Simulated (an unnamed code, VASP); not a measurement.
# BN: VASP beside the unnamed code, part 2 of 2

One calculation is typed for both programs; each brings its own data sets. How far apart do they land? The cell is taken from a series of runs on this material, whose earlier steps may have relaxed, scaled, displaced or heated it; both programs get it as it stands.

VASP 6.6.1 and the unnamed code.

So far: Starting point; the unnamed code: zone-centre phonons, PBEsol with D3(BJ).

**3. VASP: zone-centre phonons, PBEsol with D3(BJ)**

Level of this step: PBEsol with D3(BJ); plane waves and PAW (B, N) (VASP).

The same cell, functional and mesh now go to VASP, with its own data sets.

Lines of VASP's logs that name or quote its potential files are left out.

Input file INCAR:

```
SYSTEM = BN
PREC = Accurate
ENCUT = 600
EDIFF = 1E-08
NELM = 120
ISMEAR = 0
SIGMA = 0.01
LREAL = .FALSE.
ALGO = Normal
GGA = PS
IVDW = 12
NBANDS = 14
LORBIT = 11
LWAVE = .FALSE.
LCHARG = .FALSE.
ISIF = 2
IBRION = 6
NFREE = 2
POTIM = 0.015
NSW = 1
LASPH = .TRUE.
GGA_COMPAT = .FALSE.
EFERMI = MIDGAP
KPAR = 2
```

Input file POSCAR:

```
BN
1.0
    2.4966296148      0.0000000000      0.0000000000
   -1.2483148074      2.1621446702      0.0000000000
    0.0000000000      0.0000000000      6.1722404767
B N
2 2
Direct
    0.3333333334      0.6666666668      0.2500000000
    0.6666666668      0.3333333334      0.7500000000
    0.3333333334      0.6666666668      0.7500000000
    0.6666666668      0.3333333334      0.2500000000
```

Input file KPOINTS:

```
Automatic mesh
0
Gamma
12 12 4
0 0 0
```

The projector-augmented-wave data sets are B and N (PBE family, release 64).

Launch:

```sh
$ mpirun -np 2 vasp_std
```

Numbers of over 12 decimals in the logs are rounded to 6 here.

Log:

```text
[banner, memory and clock lines left out]
running    2 mpi-ranks, on    1 nodes
 distrk:  each k-point on    1 cores,    2 groups
 distr:  one band on    1 cores,    1 groups

 POSCAR found type information on POSCAR B N
 POSCAR found :  2 types and       4 ions
|                                                                             |
|               ----> ADVICE to this user running VASP <----                  |
|                                                                             |
|     You enforced a specific xc type in the INCAR file but a different       |
|     [... a line on the potential file left out ...]
|     I HOPE YOU KNOW WHAT YOU ARE DOING!                                     |
|                                                                             |

 LDA part: xc-table for (Slater+PW92), standard interpolation
 POSCAR, INCAR and KPOINTS ok, starting setup
 FFT: planning ... GRIDC
 FFT: planning ... GRID_SOFT
 FFT: planning ... GRID
 WAVECAR not read
 entering main loop
       N       E                     dE             d eps       ncg     rms          rms(c)
DAV:   1     0.598179423561E+02    0.59818E+02   -0.89603E+03  1596   0.120E+03
DAV:   2    -0.359319138105E+02   -0.95750E+02   -0.87153E+02  2144   0.274E+02
DAV:   3    -0.398935214374E+02   -0.39616E+01   -0.39376E+01  2136   0.561E+01
DAV:   4    -0.399232589542E+02   -0.29738E-01   -0.29724E-01  1842   0.501E+00
DAV:   5    -0.399235682410E+02   -0.30929E-03   -0.30926E-03  2088   0.497E-01    0.111E+01
DAV:   6    -0.369014016275E+02    0.30222E+01   -0.56875E+00  1956   0.201E+01    0.504E+00
DAV:   7    -0.366171196854E+02    0.28428E+00   -0.51230E-01  2010   0.602E+00    0.307E+00
DAV:   8    -0.365393284251E+02    0.77791E-01   -0.22173E-01  1878   0.342E+00    0.428E-01
DAV:   9    -0.365352132229E+02    0.41152E-02   -0.13796E-02  1824   0.103E+00    0.177E-01
DAV:  10    -0.365355856683E+02   -0.37245E-03   -0.76662E-04  1836   0.234E-01    0.279E-02
DAV:  11    -0.365356281652E+02   -0.42497E-04   -0.62047E-05  1974   0.710E-02    0.187E-02
DAV:  12    -0.365356301674E+02   -0.20022E-05   -0.14303E-05  1764   0.312E-02    0.226E-03
DAV:  13    -0.365356301959E+02   -0.28508E-07   -0.54411E-07  2106   0.592E-03    0.613E-04
DAV:  14    -0.365356302318E+02   -0.35853E-07   -0.48438E-08  1740   0.169E-03    0.144E-04
DAV:  15    -0.365356302308E+02    0.99749E-09   -0.16761E-09  1434   0.328E-04
   1 F= -.36972611E+02 E0= -.36972611E+02  d E =0.000000E+00
[... from here on, the cycles between the ionic steps are left out ...]
   2 F= -.36967821E+02 E0= -.36967821E+02  d E =0.000000E+00
   3 F= -.36967821E+02 E0= -.36967821E+02  d E =0.000000E+00
   4 F= -.36971178E+02 E0= -.36971178E+02  d E =0.000000E+00
   5 F= -.36971178E+02 E0= -.36971178E+02  d E =0.000000E+00
   6 F= -.36967806E+02 E0= -.36967806E+02  d E =0.000000E+00
   7 F= -.36967806E+02 E0= -.36967806E+02  d E =0.000000E+00
   8 F= -.36971124E+02 E0= -.36971124E+02  d E =0.000000E+00
 Finite differences progress:
  Degree of freedom:   4/  4
  Displacement:        1/  2
  Total:               7/  8
 bond charge predicted
       N       E                     dE             d eps       ncg     rms          rms(c)
DAV:   1    -0.365364093025E+02   -0.22653E-02   -0.33090E+00  1932   0.141E+01    0.261E-01
DAV:   2    -0.365348255699E+02    0.15837E-02   -0.16568E-02  2436   0.139E+00    0.157E-01
DAV:   3    -0.365341106326E+02    0.71494E-03   -0.18226E-03  2418   0.437E-01    0.389E-02
DAV:   4    -0.365341428172E+02   -0.32185E-04   -0.37803E-04  2094   0.148E-01    0.108E-02
DAV:   5    -0.365341436970E+02   -0.87986E-06   -0.32079E-06  2580   0.163E-02    0.477E-03
DAV:   6    -0.365341439678E+02   -0.27077E-06   -0.66064E-07  2238   0.713E-03    0.819E-04
DAV:   7    -0.365341439798E+02   -0.12019E-07   -0.44487E-08  2244   0.191E-03    0.247E-04
DAV:   8    -0.365341439811E+02   -0.12442E-08   -0.22685E-09  1134   0.465E-04
   9 F= -.36971124E+02 E0= -.36971124E+02  d E =0.000000E+00
 Finite differences progress:
  Degree of freedom:   4/  4
  Displacement:        2/  2
  Total:               8/  8
```

Parts of OUTCAR (step 3):

```text
ion  position               nearest neighbor table
   1  0.333  0.667  0.250-   4 1.44   4 1.44   4 1.44
   2  0.667  0.333  0.750-   3 1.44   3 1.44   3 1.44
   3  0.333  0.667  0.750-   2 1.44   2 1.44   2 1.44
   4  0.667  0.333  0.250-   1 1.44   1 1.44   1 1.44

  LATTYP: Found a hexagonal cell.
 ALAT       =     2.4966296148
 C/A-ratio  =     2.4722291365

 Subroutine GETGRP returns: Found 24 space group operations
 (whereof 12 operations were pure point group operations)

The static configuration has the point symmetry D_3d.
 The point group associated with its full space group is D_6h.

 Found     57 irreducible k-points:

   k-points           NKPTS =     57   k-points in BZ     NKDIM =     57   number of bands    NBANDS=     14

   dimension x,y,z NGX =    20 NGY =   20 NGZ =   50
   dimension x,y,z NGXF=    40 NGYF=   40 NGZF=  100

   ENCUT  =  600.0 eV  44.10 Ry    6.64 a.u.   4.99  4.99 12.33*2*pi/ulx,y,z

   NELECT =      16.0000    total number of electrons

 k-points in reciprocal lattice and weights: Automatic mesh
   0.00000000  0.00000000  0.00000000       0.002
   0.08333333  0.00000000  0.00000000       0.010
   0.16666667 -0.00000000  0.00000000       0.010
   0.25000000  0.00000000  0.00000000       0.010
   0.33333333  0.00000000  0.00000000       0.010
   0.41666667  0.00000000  0.00000000       0.010
   0.50000000  0.00000000  0.00000000       0.005
   0.08333333  0.08333333  0.00000000       0.010
   0.16666667  0.08333333  0.00000000       0.021
[...]
0.33333333  0.25000000  0.50000000       0.021
   0.33333333  0.33333333  0.50000000       0.003

 Edisp (eV)   -0.43698

 average (electrostatic) potential at core
       1 -28.3532       2 -28.3536       3 -64.2275       4 -64.2276

 E-fermi :   4.9213

 k-point     1 :       0.0000    0.0000    0.0000
  band No.  band energies     occupation
    ...
      4      -0.8168      2.00000
      5       1.5391      2.00000
      6       1.5391      2.00000
      7       1.6150      2.00000
      8       1.6150      2.00000
      9       8.4305      0.00000
     10      13.9279      0.00000
     11      14.3731      0.00000
     12      14.3731      0.00000
     13      14.5955      0.00000
    ...

 k-point     2 :       0.0833    0.0000    0.0000
  band No.  band energies     occupation
    ...
      4      -0.6517      2.00000
      5       0.9740      2.00000
      6       1.0497      2.00000
      7       1.2713      2.00000
      8       1.3550      2.00000
      9       8.6804      0.00000
     10      13.7632      0.00000
     11      14.2204      0.00000
     12      14.5209      0.00000
     13      14.9766      0.00000
    ...

 k-point     3 :       0.1667   -0.0000    0.0000
  band No.  band energies     occupation
    ...
      4      -0.4609      2.00000
      5      -0.3660      2.00000
      6      -0.1670      2.00000
      7       0.6229      2.00000
      8       0.7216      2.00000
      9       9.3228      0.00000
     10      13.1813      0.00000
     11      13.8128      0.00000
     12      13.9682      0.00000
     13      14.4704      0.00000
    ...

 Edisp (eV)   -0.43698

  Total       0.46070     0.46070     0.26221     0.00000     0.00000     0.00000
  in kB      22.15386    22.15386    12.60915     0.00000     0.00000     0.00000
  external pressure =       18.97 kB  Pullay stress =        0.00 kB

  energy-cutoff  :      600.00
  volume of cell :       33.32
      direct lattice vectors                 reciprocal lattice vectors
     2.496629615  0.000000000  0.000000000     0.400539990  0.231251871  0.000000000
    -1.248314807  2.162144670  0.000000000     0.000000000  0.462503742  0.000000000
     0.000000000  0.000000000  6.172240477     0.000000000  0.000000000  0.162015722

 POSITION                                       TOTAL-FORCE (eV/Angst)
 -----------------------------------------------------------------------------------
      0.00000      1.44143      1.54306        -0.000000      0.000000      0.014750
      1.24831      0.72071      4.62918         0.000000      0.000000     -0.186045
      0.00000      1.44143      4.61418         0.000000      0.000000      0.198587
      1.24831      0.72071      1.54306         0.000000     -0.000000     -0.027293
 -----------------------------------------------------------------------------------
    total drift:                               -0.000000     -0.000000      0.000023

  FREE ENERGIE OF THE ION-ELECTRON SYSTEM (eV)
  ---------------------------------------------------
  free  energy   TOTEN  =       -36.9711237023 eV

  energy  without entropy=      -36.9711237023  energy(sigma->0) =      -36.97112370

 Eigenvectors and eigenvalues of the dynamical matrix
 ----------------------------------------------------

   1 f  =   41.322196 THz   259.635015 2PiTHz 1378.360094 cm-1   170.894794 meV
             X         Y         Z           dx          dy          dz
      0.000000  1.441430  1.543060     0.530513    0.000003   -0.000000
      1.248315  0.720715  4.629180    -0.530513   -0.000003   -0.000000
      0.000000  1.441430  4.629180     0.467500    0.000002    0.000000
      1.248315  0.720715  1.543060    -0.467500   -0.000002   -0.000000

   2 f  =   41.322196 THz   259.635015 2PiTHz 1378.360094 cm-1   170.894794 meV
             X         Y         Z           dx          dy          dz
      0.000000  1.441430  1.543060    -0.000003    0.530513   -0.000000
      1.248315  0.720715  4.629180     0.000003   -0.530513    0.000000
      0.000000  1.441430  4.629180    -0.000002    0.467500   -0.000000
      1.248315  0.720715  1.543060     0.000002   -0.467500    0.000000

   3 f  =   41.304860 THz   259.526093 2PiTHz 1377.781842 cm-1   170.823100 meV
             X         Y         Z           dx          dy          dz
      0.000000  1.441430  1.543060    -0.531188   -0.000001    0.000000
      1.248315  0.720715  4.629180    -0.531188   -0.000001    0.000000
      0.000000  1.441430  4.629180     0.466733    0.000001   -0.000000
      1.248315  0.720715  1.543060     0.466733    0.000001   -0.000000

   4 f  =   41.304860 THz   259.526093 2PiTHz 1377.781842 cm-1   170.823100 meV
             X         Y         Z           dx          dy          dz
      0.000000  1.441430  1.543060     0.000001   -0.531188    0.000000
      1.248315  0.720715  4.629180     0.000001   -0.531188    0.000000
      0.000000  1.441430  4.629180    -0.000001    0.466733    0.000000
      1.248315  0.720715  1.543060    -0.000001    0.466733    0.000000

   5 f  =   23.623644 THz   148.431735 2PiTHz  787.999955 cm-1    97.699499 meV
             X         Y         Z           dx          dy          dz
      0.000000  1.441430  1.543060    -0.000000    0.000000    0.525410
      1.248315  0.720715  4.629180     0.000000   -0.000000   -0.525410
      0.000000  1.441430  4.629180     0.000000   -0.000000    0.473228
      1.248315  0.720715  1.543060    -0.000000    0.000000   -0.473228

   6 f  =   21.388629 THz   134.388719 2PiTHz  713.447864 cm-1    88.456222 meV
             X         Y         Z           dx          dy          dz
      0.000000  1.441430  1.543060    -0.000000   -0.000000   -0.531161
      1.248315  0.720715  4.629180     0.000000    0.000000   -0.531161
      0.000000  1.441430  4.629180     0.000000    0.000000    0.466764
      1.248315  0.720715  1.543060    -0.000000   -0.000000    0.466764

   7 f  =    4.834636 THz    30.376912 2PiTHz  161.266088 cm-1    19.994438 meV
             X         Y         Z           dx          dy          dz
      0.000000  1.441430  1.543060    -0.000000   -0.000000   -0.473228
      1.248315  0.720715  4.629180     0.000000    0.000000    0.473228
      0.000000  1.441430  4.629180     0.000000    0.000000    0.525410
      1.248315  0.720715  1.543060    -0.000000   -0.000000   -0.525410

   8 f  =    1.930863 THz    12.131968 2PiTHz   64.406645 cm-1     7.985403 meV
             X         Y         Z           dx          dy          dz
      0.000000  1.441430  1.543060    -0.467499    0.000928   -0.000000
      1.248315  0.720715  4.629180     0.467499   -0.000928   -0.000000
      0.000000  1.441430  4.629180     0.530512   -0.001053   -0.000000
      1.248315  0.720715  1.543060    -0.530512    0.001053   -0.000000

   9 f  =    1.930863 THz    12.131968 2PiTHz   64.406645 cm-1     7.985403 meV
             X         Y         Z           dx          dy          dz
      0.000000  1.441430  1.543060     0.000928    0.467499    0.000000
      1.248315  0.720715  4.629180    -0.000928   -0.467499    0.000000
      0.000000  1.441430  4.629180    -0.001053   -0.530512    0.000000
      1.248315  0.720715  1.543060     0.001053    0.530512    0.000000

  10 f/i=    0.000433 THz     0.002723 2PiTHz    0.014455 cm-1     0.001792 meV
             X         Y         Z           dx          dy          dz
      0.000000  1.441430  1.543060     0.000000    0.000000    0.466764
      1.248315  0.720715  4.629180     0.000000    0.000000    0.466764
      0.000000  1.441430  4.629180     0.000000    0.000000    0.531161
      1.248315  0.720715  1.543060     0.000000    0.000000    0.531161

  11 f/i=    0.001542 THz     0.009689 2PiTHz    0.051437 cm-1     0.006377 meV
             X         Y         Z           dx          dy          dz
      0.000000  1.441430  1.543060     0.421434   -0.200583   -0.000000
      1.248315  0.720715  4.629180     0.421434   -0.200583   -0.000000
      0.000000  1.441430  4.629180     0.479632   -0.228283   -0.000000
      1.248315  0.720715  1.543060     0.479632   -0.228283   -0.000000

  12 f/i=    0.001542 THz     0.009689 2PiTHz    0.051437 cm-1     0.006377 meV
             X         Y         Z           dx          dy          dz
      0.000000  1.441430  1.543060     0.200583    0.421434   -0.000000
      1.248315  0.720715  4.629180     0.200583    0.421434   -0.000000
      0.000000  1.441430  4.629180     0.228283    0.479632   -0.000000
      1.248315  0.720715  1.543060     0.228283    0.479632   -0.000000

 ELASTIC MODULI CONTR FROM IONIC RELAXATION (kBar)
 Direction    XX          YY          ZZ          XY          YZ          ZX
 --------------------------------------------------------------------------------
 XX        -465.2276    465.2276     -0.0000      0.0000      0.0000      0.0000
 YY         465.2276   -465.2276      0.0000     -0.0000     -0.0000      0.0000
 ZZ          -0.0000      0.0000     -0.0000      0.0000     -0.0000      0.0000
 XY           0.0000     -0.0000      0.0000   -465.2276      0.0000      0.0000
 YZ           0.0000     -0.0000     -0.0000      0.0000     -0.0000      0.0000
 ZX           0.0000      0.0000      0.0000      0.0000      0.0000      0.0000
 --------------------------------------------------------------------------------

 total charge
# of ion       s       p       d       tot
------------------------------------------
    1        0.746   1.437   0.000   2.183
    2        0.746   1.437   0.000   2.183
    3        1.219   2.788   0.000   4.007
    4        1.219   2.788   0.000   4.007
--------------------------------------------------
tot          3.932   8.449   0.000  12.381

[... 3 further parts left out ...]
```

Levels, forces or a CONTCAR printed for this step are those of its last displaced cell, not of the structure at rest.

**4. Side by side**

Known differences besides the potentials themselves: fixed occupations in the unnamed code, narrow Gaussian smearing in VASP; the cutoff is 420 eV in the unnamed code and 600 eV in VASP; the unnamed code makes its cores anew for this functional, VASP keeps those of its PBE data sets; the unnamed code takes the dispersion share of the force constants at frozen C6 weights, VASP differentiates the full forces; VASP uses finite displacements, the unnamed code perturbation theory. Total energies have different zeros and are not compared.

Compared:

| quantity | unnamed code | VASP | difference |
| --- | --- | --- | --- |
| optical mode 1 to 2 (cm⁻¹) | 65.3 | 64.4 | +1.46 % |
| optical mode 3 (cm⁻¹) | 161.4 | 161.3 | +0.09 % |
| optical mode 4 (cm⁻¹) | 713.5 | 713.4 | +0.01 % |
| optical mode 5 (cm⁻¹) | 787.7 | 788.0 | -0.03 % |
| optical mode 6 to 7 (cm⁻¹) | 1377.0 | 1377.8 | -0.06 % |
| optical mode 8 to 9 (cm⁻¹) | 1377.5 | 1378.4 | -0.06 % |

Modes are paired by rising frequency, not by their patterns, so a pair may set unlike modes beside each other; they are those without the splitting of longitudinal modes.

**5. Outcome**

```
r.m.s. difference of the optical zone-centre modes, each program's sorted by frequency (zone-centre phonons, PBEsol with D3(BJ)) : 0.72 cm⁻¹
difference in optical mode 1 to 2 (zone-centre phonons, PBEsol with D3(BJ))                                                      : +1.5 %
```

**Reading.** The r.m.s. difference of the optical zone-centre modes, each program's sorted by frequency is 0.72 cm⁻¹ (zone-centre phonons, PBEsol with D3(BJ)). Among the rows given in per cent, the largest difference of the zone-centre phonons, PBEsol with D3(BJ) pair is in optical mode 1 to 2, +1.5 %. Such differences can come from data sets, numerical settings and the points named under the comparisons, not from the functional's error against experiment.

[Lines on the potential files, build, host, timing and source positions are cut from VASP's logs without a mark.]

[Logs are printed without paths, hosts, clocks, repeated set-up lines and the standing remarks that a program may print on its own settings, such as how far it seeks lower states.]

[Hosts, paths, dates, database ids (printed as entryN), source tags and the programs' standing remarks are cut or masked in the printed files.]

[VASP runs that did not converge can be left out without a line of their own.]
